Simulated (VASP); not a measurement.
# ZrGeSe (P4/nmm) in VASP: a series of runs

The runs below take ZrGeSe through single point, with r2SCAN.

Everything below comes from runs of VASP 6.6.1. Logs are shortened: lines on timing, memory, paths and dates and some standing lists are left out, and cuts for length are marked.

### Step 1. The cell of the first run

It takes space group P4/nmm (No. 129, tetragonal). Conventional cell: a = 3.650 Å, b = 3.650 Å, c = 9.559 Å, α = 90.00°, β = 90.00°, γ = 90.00°. Zr (site symmetry 4mm) has 4 Se at 2.80 Å and 4 Ge at 2.86 Å and 4 Zr at 3.65 Å within 3.7 Å. Ge (site symmetry -4m2) has 4 Ge at 2.58 Å and 4 Zr at 2.86 Å within 3.4 Å. Se (site symmetry 4mm) has 5 Zr at 2.80 to 4.06 Å and 8 Se at 3.65 to 3.93 Å and 4 Ge at 3.77 Å within 4.1 Å.

### Step 2. Single point, r2SCAN (21.23 Å³/atom)

Contents of POSCAR:

```
ZrGeSe
1.0
    3.6504096823      0.0000000000      0.0000000000
    0.0000000000      3.6504096823      0.0000000000
    0.0000000000      0.0000000000      9.5590257237
Zr Ge Se
2 2 2
Direct
    0.0000000000      0.5000000000      0.2301485529
    0.5000000000      0.0000000000      0.7698514471
    0.0000000000      0.0000000000      0.0000000000
    0.5000000000      0.5000000000      0.0000000000
    0.0000000000      0.5000000000      0.6550123627
    0.5000000000      0.0000000000      0.3449876373
```

Contents of INCAR.step1:

```
SYSTEM = ZrGeSe
  PREC = Accurate
  ENCUT = 520
  ISMEAR = 0
  SIGMA = 0.1
  LREAL = .FALSE.
  LASPH = .TRUE.
  NELM = 80
  NBANDS = 41
  GGA = PE
  ALGO = Normal
  EDIFF = 1E-4
  LWAVE = .TRUE.
  LCHARG = .FALSE.
```

Contents of INCAR.step2:

```
SYSTEM = ZrGeSe
  PREC = Accurate
  ENCUT = 520
  EDIFF = 1E-6
  ISMEAR = 0
  SIGMA = 0.1
  LREAL = .FALSE.
  LASPH = .TRUE.
  NELM = 80
  ALGO = Normal
  ISIF = 2
  LWAVE = .FALSE.
  LCHARG = .FALSE.
  METAGGA = R2SCAN
  LMIXTAU = .TRUE.
  NBANDS = 41
  ISTART = 1
```

Contents of KPOINTS:

```
Automatic mesh
0
G
  10 10 4
  0 0 0
```

Potentials or basis: VASP PAW PBE potentials, release 64 (Zr_sv, Ge_d, Se).

Launch:

```console
> cat potpaw_PBE.64/Zr_sv/POTCAR potpaw_PBE.64/Ge_d/POTCAR potpaw_PBE.64/Se/POTCAR > POTCAR
> cp INCAR.step1 INCAR
> mpirun -np 1 vasp_std > vasp.out
> cp INCAR.step2 INCAR
> mpirun -np 1 vasp_std > vasp.out
```

OUTCAR:

```text
SYSTEM = ZrGeSe
   PREC = Accurate
   ENCUT = 520
   EDIFF = 1E-6
   ISMEAR = 0
   LREAL = .FALSE.
   LASPH = .TRUE.
   NELM = 80
   ISIF = 2
   METAGGA = R2SCAN
   ISTART = 1

 ion  position               nearest neighbor table
   1  0.000  0.500  0.230-   6 2.80   6 2.80   6 2.80   6 2.80   4 2.86   4 2.86   3 2.86   3 2.86

   2  0.500  0.000  0.770-   5 2.80   5 2.80   5 2.80   5 2.80   4 2.86   3 2.86   3 2.86   4 2.86

   3  0.000  0.000  0.000-   4 2.58   4 2.58   4 2.58   4 2.58   2 2.86   2 2.86   1 2.86   1 2.86

   4  0.500  0.500  0.000-   3 2.58   3 2.58   3 2.58   3 2.58   2 2.86   1 2.86   1 2.86   2 2.86

   5  0.000  0.500  0.655-   2 2.80   2 2.80   2 2.80   2 2.80
   6  0.500  0.000  0.345-   1 2.80   1 2.80   1 2.80   1 2.80

  LATTYP: Found a simple tetragonal cell.
 ALAT       =     3.6504096823
 C/A-ratio  =     2.6186172391

  Lattice vectors:

 A1 = (   3.6504096823,   0.0000000000,   0.0000000000)
 A2 = (   0.0000000000,   3.6504096823,   0.0000000000)
 A3 = (   0.0000000000,   0.0000000000,   9.5590257237)

Analysis of symmetry for initial positions (statically):
=====================================================================
 Subroutine PRICEL returns:
 Original cell was already a primitive cell.

 Routine SETGRP: Setting up the symmetry group for a
 simple tetragonal supercell.

 Subroutine GETGRP returns: Found 16 space group operations
 (whereof  8 operations were pure point group operations)
 out of a pool of 16 trial point group operations.

The static configuration has the point symmetry D_2d.
 The point group associated with its full space group is D_4h.

Analysis of symmetry for dynamics (positions and initial velocities):
=====================================================================
 Subroutine PRICEL returns:
 Original cell was already a primitive cell.

 Routine SETGRP: Setting up the symmetry group for a
 simple tetragonal supercell.

 Subroutine GETGRP returns: Found 16 space group operations
 (whereof  8 operations were pure point group operations)
 out of a pool of 16 trial point group operations.

The dynamic configuration has the point symmetry D_2d.
 The point group associated with its full space group is D_4h.

 Subroutine INISYM returns: Found 16 space group operations
 (whereof  8 operations are pure point group operations),
 and found     1 'primitive' translations

----------------------------------------------------------------------------------------

                                     Primitive cell

  volume of cell :     127.3787

  direct lattice vectors                    reciprocal lattice vectors
     3.650409682  0.000000000  0.000000000     0.273941855  0.000000000  0.000000000
     0.000000000  3.650409682  0.000000000     0.000000000  0.273941855  0.000000000
     0.000000000  0.000000000  9.559025724     0.000000000  0.000000000  0.104613172

  length of vectors
     3.650409682  3.650409682  9.559025724     0.273941855  0.273941855  0.104613172

  position of ions in fractional coordinates (direct lattice)
     0.000000000  0.500000000  0.230148553
     0.500000000  0.000000000  0.769851447
     0.000000000  0.000000000  0.000000000
     0.500000000  0.500000000  0.000000000
     0.000000000  0.500000000  0.655012363
     0.500000000  0.000000000  0.344987637

  ion indices of the primitive-cell ions
   primitive index   ion index
                 1           1
                 2           2
                 3           3
                 4           4
                 5           5
                 6           6

----------------------------------------------------------------------------------------

 KPOINTS: Automatic mesh

Automatic generation of k-mesh.
 Grid dimensions read from file:
 generate k-points for:   10   10    4

 Generating k-lattice:

  Cartesian coordinates                     Fractional coordinates (reciprocal lattice)
     0.027394186  0.000000000  0.000000000     0.100000000  0.000000000  0.000000000
     0.000000000  0.027394186  0.000000000     0.000000000  0.100000000  0.000000000
     0.000000000  0.000000000  0.026153293     0.000000000  0.000000000  0.250000000

  Length of vectors
     0.027394186  0.027394186  0.026153293

  Shift w.r.t. Gamma in fractional coordinates (k-lattice)
     0.000000000  0.000000000  0.000000000

 Subroutine IBZKPT returns following result:
 ===========================================

 Found     63 irreducible k-points:

 Following reciprocal coordinates:
            Coordinates               Weight
  0.000000  0.000000  0.000000      1.000000
  0.100000  0.000000  0.000000      4.000000
  0.200000  0.000000  0.000000      4.000000
  0.300000  0.000000  0.000000      4.000000
  0.400000  0.000000  0.000000      4.000000
  0.500000  0.000000  0.000000      2.000000
[... 16 lines left out ...]
  0.100000  0.000000  0.250000      8.000000
  0.200000  0.000000  0.250000      8.000000
 [... further k-points ...]
   k-points           NKPTS =     63   k-points in BZ     NKDIM =     63   number of bands    NBANDS=     41
   number of dos      NEDOS =    301   number of ions     NIONS =      6
   total plane-waves  NPLWV =  56448
   dimension x,y,z NGX =    28 NGY =   28 NGZ =   72
   dimension x,y,z NGXF=    56 NGYF=   56 NGZF=  144
   ions per type =               2   2   2
   NGX,Y,Z   is equivalent  to a cutoff of  12.75, 12.75, 12.52 a.u.
   NGXF,Y,Z  is equivalent  to a cutoff of  25.50, 25.50, 25.04 a.u.
 SYSTEM =  ZrGeSe
   PREC   = accura    normal or accurate (medium, high low for compatibility)
   ISTART =      1    job   : 0-new  1-cont  2-samecut
   ICHARG =      0    charge: 1-file 2-atom 10-const
   ISPIN  =      1    spin polarized calculation?
   LNONCOLLINEAR =      F non collinear calculations
   LSORBIT =      F    spin-orbit coupling
   LASPH  =      T    aspherical Exc in radial PAW
   ENCUT  =  520.0 eV  38.22 Ry    6.18 a.u.   6.79  6.79 17.77*2*pi/ulx,y,z
   NELM   =     80;   NELMIN=  2; NELMDL=  0     # of ELM steps
   EDIFF  = 0.1E-05   stopping-criterion for ELM
   LREAL  =      F    real-space projection
   EDIFFG = 0.1E-04   stopping-criterion for IOM
   NSW    =      0    number of steps for IOM
   IBRION =     -1    ionic relax: 0-MD 1-quasi-New 2-CG
   NFREE  =      0    steps in history (QN), initial steepest desc. (CG)
   ISIF   =      2    stress and relaxation
   ISYM   =      2    0-nonsym 1-usesym 2-fastsym
   POTIM  = 0.5000    time-step for ionic-motion
   TEBEG  =    0.0;   TEEND  =   0.0 temperature during run
   PSTRESS=    0.0 pullay stress
   NELECT =      64.0000    total number of electrons
   NUPDOWN=      -1.0000    fix difference up-down
   EMIN   =  10.00;   EMAX   =-10.00  energy-range for DOS
   EFERMI =   0.00;   METHOD = LEGACY
   ISMEAR =     0;   SIGMA  =   0.10  broadening in eV -4-tet -1-fermi 0-gaus
   EFERMI_NEDOS =   21; number of points for ismear=-14 and -15
   IALGO  =     38    algorithm
   IMIX   =      4    mixing-type and parameters
     AMIX     =   0.40;   BMIX     =  1.00
     AMIX_MAG =   1.60;   BMIX_MAG =  1.00
  volume/ion in A,a.u.               =      21.23       143.27
  Fermi-wavevector in a.u.,A,eV,Ry     =   1.301475  2.459431 23.046059  1.693838
  Thomas-Fermi vector in A             =   2.432606
   LORBIT       =      0    0 simple, 1 ext, 2 COOP (PROOUT), +10 PAW based schemes
   METAGGA = R2SCAN    functional components
   LHFCALC =     F    Hartree Fock is set to
   AEXX    =    0.0000 exact exchange contribution
   IVDW    =     0    specifies the selected vdW correction
   LEPSILON=     F    determine dielectric tensor
   LRPA    =     F    only Hartree local field effects (RPA)
 non-spin polarized calculation
 Gauss-broadening in eV      SIGMA  =   0.10
  energy-cutoff  :      520.00
  volume of cell :      127.38
 maximum number of plane-waves:      3460
 NGX is ok and might be reduce to    28
   NGX = 13   NGY = 13   NGZ = 35

 number of electron      64.0000044 magnetization

 Free energy of the ion-electron system (eV)
  ---------------------------------------------------
  ext. energy  EPLUGINS =         0.00000000
  ---------------------------------------------------
  free energy    TOTEN  =      -108.78029107 eV

  energy without entropy =     -108.77576726  energy(sigma->0) =     -108.77802916

 E-fermi :   7.0086     XC(G=0): -11.3372

 val. band max:        6.9867972672   @ k =   0.4000   0.0000   0.5000
 cond. band min:       7.0235023934   @ k =   0.2000   0.2000   0.5000
 fundamental gap:      0.0367051262
 Fermi energy:         7.0086397913

 k-point     1 :       0.0000    0.0000    0.0000
  band No.  band energies     occupation
      1     -44.4186      2.00000
      2     -44.4183      2.00000
      3     -21.8352      2.00000
      4     -21.8217      2.00000
      5     -21.6649      2.00000
      6     -21.6649      2.00000
[... 33 lines left out ...]
     40      10.8168      0.00000
     41      11.0588      0.00000

 k-point     2 :       0.1000    0.0000    0.0000
  band No.  band energies     occupation
      1     -44.4176      2.00000
      2     -44.4173      2.00000
      3     -21.8327      2.00000
      4     -21.8199      2.00000
      5     -21.6827      2.00000
      6     -21.6805      2.00000
[... 33 lines left out ...]
     40      10.4875      0.00000
     41      11.0913      0.00000

 k-point     3 :       0.2000    0.0000    0.0000
  band No.  band energies     occupation
      1     -44.4150      2.00000
      2     -44.4148      2.00000
      3     -21.8259      2.00000
      4     -21.8154      2.00000
      5     -21.7290      2.00000
      6     -21.7268      2.00000
[... 875 lines left out ...]
      2     -44.4173      2.00000
      3     -21.8322      2.00000
      4     -21.8204      2.00000
      5     -21.6827      2.00000
      6     -21.6804      2.00000
[... 33 lines left out ...]
     40      10.5836      0.00000
     41      11.0508      0.00000

 k-point    24 :       0.2000    0.0000    0.2500
  band No.  band energies     occupation
      1     -44.4150      2.00000
      2     -44.4148      2.00000
      3     -21.8255      2.00000
      4     -21.8158      2.00000
      5     -21.7290      2.00000
      6     -21.7267      2.00000
[... 33 lines left out ...]
     40      10.0309      0.00000
     41      10.9787      0.00000

 [... further k-points ...]

------------------------ aborting loop because EDIFF is reached ----------------------------------------

  FORCE on cell =-STRESS in cart. coord.  units (eV):
  Direction    XX          YY          ZZ          XY          YZ          ZX
  --------------------------------------------------------------------------------------
  -------------------------------------------------------------------------------------
  Total       -1.2824331     -1.2824331     -1.2753750      0.0000000      0.0000000      0.0000000
  in kB      -16.1305238    -16.1305238    -16.0417456      0.0000000      0.0000000      0.0000000
  external PRESSURE =     -16.1009311 kB  Pullay stress =       0.0000000 kB

 VOLUME and BASIS-vectors are now :
 -----------------------------------------------------------------------------
  energy-cutoff  :      520.00
  volume of cell :      127.38
      direct lattice vectors                 reciprocal lattice vectors
     3.650409682  0.000000000  0.000000000     0.273941855  0.000000000  0.000000000
     0.000000000  3.650409682  0.000000000     0.000000000  0.273941855  0.000000000
     0.000000000  0.000000000  9.559025724     0.000000000  0.000000000  0.104613172

 POSITION                                       TOTAL-FORCE (eV/Angst)
 -----------------------------------------------------------------------------------
      0.00000      1.82520      2.20000        -0.000000     -0.000000     -0.002854
      1.82520      0.00000      7.35903         0.000000      0.000000      0.002854
      0.00000      0.00000      0.00000         0.000000     -0.000000      0.000000
      1.82520      1.82520      0.00000        -0.000000      0.000000      0.000000
      0.00000      1.82520      6.26128         0.000000     -0.000000     -0.000484
      1.82520      0.00000      3.29775         0.000000      0.000000      0.000484
 -----------------------------------------------------------------------------------
    total drift:                                0.000000      0.000000      0.000000

  FREE ENERGIE OF THE ION-ELECTRON SYSTEM (eV)
  ---------------------------------------------------
  free  energy   TOTEN  =      -108.7802910652 eV

  energy  without entropy=     -108.7757672648  energy(sigma->0) =     -108.77802916
```

Wall time 24 min (1 thread of Intel Xeon 8259CL, shared host); peak memory 0.45 GiB.

What came out:

```
Free energy            : -108.7803 eV
Pressure               : -1.6 GPa
Band gap on the k mesh : zero (bands 32 and 33 overlap by 0.35 eV)
```

Forces in eV/Å, atoms in the order of the input:
```
Zr   0.000  0.000 -0.003
Zr   0.000  0.000  0.003
Ge   0.000  0.000  0.000
Ge   0.000  0.000  0.000
Se   0.000  0.000  0.000
Se   0.000  0.000  0.000
```

Levels at points of the mesh, in eV from the Fermi level:
```csv
k point,band 29,band 30,band 31,band 32,band 33,band 34,band 35,band 36
"(0.00, 0.00, 0.00)",-2.17,-2.17,-2.03,-1.97,0.42,1.69,1.73,1.77
"(0.50, 0.00, 0.00)",-1.88,-1.88,-0.29,-0.29,-0.11,-0.11,2.52,2.52
"(0.50, 0.50, 0.00)",-3.14,-3.14,-2.20,-2.20,2.18,2.18,3.17,3.17
"(0.00, 0.00, 0.50)",-2.52,-2.05,-1.95,-1.95,0.47,1.74,1.76,1.78
"(0.50, 0.00, 0.50)",-1.43,-1.43,-0.26,-0.26,-0.16,-0.16,2.59,2.59
"(0.50, 0.50, 0.50)",-2.99,-2.99,-2.20,-2.20,1.46,1.46,3.17,3.17
```

Caveat: the PAW data sets were made with another functional, which shifts forces and pressure a little.

[end of part 1 of 2]

The gap in the log of VASP goes by the Fermi energy; the results here count the filled bands.